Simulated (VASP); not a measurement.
# LiTmH4 (P4/mmm) in VASP: further runs, part 2 of 2

VASP 6.6.1. The steps go on from the part before.

### Step 4. Single point, PBE

Input file INCAR:

```
PREC     = Accurate       # precision mode
ENCUT    = 750            # plane-wave cutoff, eV
EDIFF    = 1E-6           # SCF threshold, eV
ISMEAR   = 0              # smearing method
SIGMA    = 0.2            # smearing width, eV
LREAL    = False          # projectors in reciprocal space
LASPH    = True           # aspherical terms in the spheres
NELM     = 200            # most SCF steps
ALGO     = Normal         # electronic algorithm
ISIF     = 2              # what is computed and relaxed
LWAVE    = False          # write WAVECAR
LCHARG   = False          # write CHGCAR
GGA      = PE             # functional
NBANDS   = 28             # bands
GGA_COMPAT= False        
LMAXMIX  = 6              # l up to which the mixer works
```

Input file KPOINTS:

```
regular mesh
0
Gamma
  6 6 2
```

Input file POSCAR:

```
LiTmH4
1.0
    3.5563874709      0.0000000000      0.0000000000
    0.0000000000      3.5563874709      0.0000000000
    0.0000000000      0.0000000000      9.8358557655
Li Tm H
2 2 8
Direct
    0.0000000000      0.0000000000      0.0000000000
    0.0000000000      0.0000000000      0.5000000000
    0.5000000000      0.5000000000      0.2500000000
    0.5000000000      0.5000000000      0.7500000000
    0.5000000000      1.0000000000      0.3744772036
    0.5000000000      1.0000000000      0.8744772036
    0.0000000000      0.5000000000      0.1255227964
    0.0000000000      0.5000000000      0.6255227964
    0.5000000000      0.0000000000      0.1255227964
    0.5000000000      0.0000000000      0.6255227964
    0.0000000000      0.5000000000      0.3744772036
    0.0000000000      0.5000000000      0.8744772036
```

Started as:

```bash
$ cat potpaw_PBE.64/Li_sv/POTCAR potpaw_PBE.64/Tm_3/POTCAR potpaw_PBE.64/H/POTCAR > POTCAR
$ mpirun -np 1 vasp_std > vasp.out
```

Wall time 65 s (1 thread of Intel Xeon 6975P-C (Granite Rapids), shared host); peak memory 0.35 GiB.

The run converged. Its results:

* Free energy: -44.4281 eV
* Pressure: 0.5 GPa
* Largest force: 0.020 eV/Å
* Band gap on the k mesh: zero (bands 16 and 17 overlap by 0.94 eV)

Forces in eV/Å, atoms in the order of the input:
```
Li   0.000  0.000  0.000
Li   0.000  0.000  0.000
Tm   0.000  0.000  0.000
Tm   0.000  0.000  0.000
H    0.000  0.000  0.020
H    0.000  0.000  0.020
H    0.000  0.000 -0.020
H    0.000  0.000 -0.020
H    0.000  0.000 -0.020
H    0.000  0.000 -0.020
H    0.000  0.000  0.020
H    0.000  0.000  0.020
```

Stress tensor (GPa, compression positive):
```
0.52 0.00 0.00
0.00 0.52 0.00
0.00 0.00 0.42
```

Levels at points of the mesh, in eV from the Fermi level:
| k point | band 12 | band 13 | band 14 | band 15 | band 16 | band 17 | band 18 | band 19 | band 20 | band 21 |
| --- | --- | --- | --- | --- | --- | --- | --- | --- | --- | --- |
| (0.00, 0.00, 0.00) | -3.36 | -3.22 | -2.98 | -0.21 | 0.17 | 0.99 | 2.21 | 3.10 | 3.10 | 3.76 |
| (0.50, 0.00, 0.00) | -4.01 | -3.49 | -3.32 | -3.04 | -1.07 | 1.03 | 3.00 | 3.26 | 3.45 | 3.90 |
| (0.50, 0.50, 0.00) | -3.39 | -2.85 | -2.85 | -1.97 | -1.97 | -0.57 | -0.54 | 1.25 | 3.38 | 4.28 |
| (0.00, 0.00, 0.50) | -4.14 | -3.19 | -3.19 | 0.36 | 0.36 | 1.20 | 1.20 | 3.37 | 3.37 | 3.37 |
| (0.50, 0.00, 0.50) | -4.30 | -3.21 | -3.21 | -2.19 | -2.19 | 2.06 | 2.06 | 3.35 | 3.35 | 4.05 |
| (0.50, 0.50, 0.50) | -3.86 | -2.30 | -2.30 | -2.30 | -2.30 | -0.56 | -0.56 | 1.89 | 1.89 | 4.75 |

Caveat: spin-orbit coupling is left out, which moves the levels of the heavy elements; the 4f electrons are frozen in the core, so they carry no moment and show no levels. Spin polarisation is off, so any magnetic state and its effect on volume and gap are missing.

### Step 5. Relaxation of cell and atoms, PBE

This run uses another cell than the first one, of 11.62 Å³/atom.

Input file INCAR:

```
SYSTEM = LiTmH4
ALGO = Normal
EDIFF = 1E-7
EDIFFG = -0.08
ENCUT = 750
GGA = PE
GGA_COMPAT = .False.
IBRION = 2
ISIF = 3
ISMEAR = 0
LASPH = .True.
LCHARG = .False.
LMAXMIX = 6
LREAL = .False.
LWAVE = .False.
NELM = 200
NELMIN = 4
NSW = 36
PREC = Accurate
SIGMA = 0.15
```

Input file KPOINTS:

```
k-points
0
Gamma
  4 4 2
  0 0 0
```

Input file POSCAR:

```
LiTmH4
1.0
    3.3748648700      0.0000000000      0.0000000000
    0.0000000000      3.3748648700      0.0000000000
    0.0000000000      0.0000000000      6.1207325300
Li Tm H
1 1 4
Direct
    0.5000000000      0.5000000000      0.5000000000
    0.0000000000      0.0000000000      0.0000000000
    0.0000000000      0.5000000000      0.6452345700
    0.5000000000      0.0000000000      0.6452345700
    0.0000000000      0.5000000000      0.3547654300
    0.5000000000      0.0000000000      0.3547654300
```

Started as:

```bash
$ cat potpaw_PBE.64/Li_sv/POTCAR potpaw_PBE.64/Tm_3/POTCAR potpaw_PBE.64/H/POTCAR > POTCAR
$ mpirun -np 1 vasp_std > vasp.out
```

Run time: 1.9 min. Hardware: 1 thread of AMD EPYC 9R45 (Zen 5), shared host; peak memory 0.22 GiB.

Results (log left out):

| Item | Value |
| --- | --- |
| Free energy | -22.1849 eV |
| Relaxed volume | 10.31 Å³/atom |
| Relaxed cell | a = 3.529 Å, b = 3.529 Å, c = 4.967 Å, α = 90.00°, β = 90.00°, γ = 90.00° |
| Space group after relaxing (to 0.1 Å) | P4/mmm (No. 123) |
| Energy gained by relaxing | 634.3 meV/atom |
| Ionic steps | 13 |
| Pressure after relaxing | 0.9 GPa |
| Band gap on the k mesh | zero (bands 8 and 9 overlap by 0.70 eV) |

Forces in eV/Å, atoms in the order of the input:
```
Li   0.000  0.000  0.000
Tm   0.000  0.000  0.000
H    0.000  0.000 -0.003
H    0.000  0.000 -0.003
H    0.000  0.000  0.003
H    0.000  0.000  0.003
```

Stress tensor (GPa, compression positive):
```
0.76 0.00 0.00
0.00 0.76 0.00
0.00 0.00 1.14
```

Step by step:
```
step  energy change (eV)  largest force (eV/Å)  pressure (GPa)  volume (Å³)
   1              0.0000                0.6123           -9.24        69.71
   2             -1.0250                1.0756           -7.17        63.02
   3             -1.8045                1.1716           19.00        43.68
   4             -2.2391                1.3646            3.85        51.16
   5             -2.2549                1.3580            6.50        49.56
   6             -2.7659                1.0599            8.48        49.86
   7             -2.9099                0.1267           11.90        50.09
   8             -2.9545                0.4417           10.96        50.05
   9             -3.5492                0.1683            3.12        57.70
  10             -3.6631                0.0407           -1.38        63.61
  11             -3.7885                0.0143            0.07        62.52
  12             -3.8035                0.0014            1.19        61.63
  13             -3.8059                0.0028            0.89        61.87
```

Final structure:
```cif
data_structure
_symmetry_space_group_name_H-M 'P 1'
_symmetry_Int_Tables_number 1
_cell_length_a 3.5293
_cell_length_b 3.5293
_cell_length_c 4.9667
_cell_angle_alpha 90.000
_cell_angle_beta 90.000
_cell_angle_gamma 90.000
_cell_volume 61.87
loop_
_atom_site_label
_atom_site_type_symbol
_atom_site_fract_x
_atom_site_fract_y
_atom_site_fract_z
_atom_site_occupancy
Li1 Li 0.50000 0.50000 0.50000 1
Tm1 Tm 0.00000 0.00000 0.00000 1
H1 H 0.00000 0.50000 0.75162 1
H2 H 0.50000 0.00000 0.75162 1
H3 H 0.00000 0.50000 0.24838 1
H4 H 0.50000 0.00000 0.24838 1
```

Levels at points of the mesh, in eV from the Fermi level:
```csv
k point,band 6,band 7,band 8,band 9,band 10,band 11
"(0.00, 0.00, 0.00)",-3.03,-3.00,0.42,1.28,4.11,4.11
"(0.50, 0.00, 0.00)",-3.67,-3.28,-0.84,1.34,3.64,4.59
"(0.50, 0.50, 0.00)",-3.03,-2.61,-2.61,-0.28,1.62,5.35
"(0.00, 0.00, 0.50)",-4.83,-2.64,0.15,2.39,3.49,3.49
"(0.50, 0.00, 0.50)",-4.21,-3.02,-2.74,3.24,3.82,4.31
"(0.50, 0.50, 0.50)",-3.82,-1.65,-1.65,-0.26,3.65,4.64
```

Caveat: the k points lie up to 0.63 Å⁻¹ apart in the final cell, too coarse for converged energies and pressures of a metal; the electronic state changed during the relaxation; a cell axis changed by over 15 % at a fixed basis, so the end point is rough; spin-orbit coupling is left out, which moves the levels of the heavy elements; the 4f electrons are frozen in the core, so they carry no moment and show no levels.

### Step 6. Summary

```csv
task,cell,k mesh,smearing,gap on the mesh (eV),pressure (GPa),largest force (eV/Å)
single point,"a = 3.537, b = 3.537, c = 5.002 Å, 6 atoms, atomic positions A",4 × 4 × 2,gaussian 0.15 eV,none,0.5,0.03
single point,"a = 5.242, b = 5.242, c = 2.959 Å, 6 atoms, atomic positions B",3 × 3 × 4,gaussian 0.15 eV,none,0.8,0.05
single point,"a = 3.556, b = 3.556, c = 9.836 Å, 12 atoms, atomic positions C",6 × 6 × 2,gaussian 0.2 eV,none,0.5,0.02
relaxation of cell and atoms,"relaxed from a = 3.375, b = 3.375, c = 6.121 Å, 6 atoms, atomic positions D",4 × 4 × 2,gaussian 0.15 eV,none,0.9,-
```

Alike in all rows: level PBE; potentials or basis VASP PAW PBE potentials, release 64 (Li_sv, Tm_3, H), 4f in core; no spin polarisation; cutoff (eV) 750.

Caveats: some runs use coarse meshes; spin-orbit coupling is left out, which moves the levels of the heavy elements; the 4f electrons are frozen in the core, so they carry no moment and show no levels; the electronic state changed during the relaxation (at least some runs); a cell axis changed by over 15 % at a fixed basis, so the end point is rough (at least some runs).

Absolute energies hang on the potentials; compare differences alone.
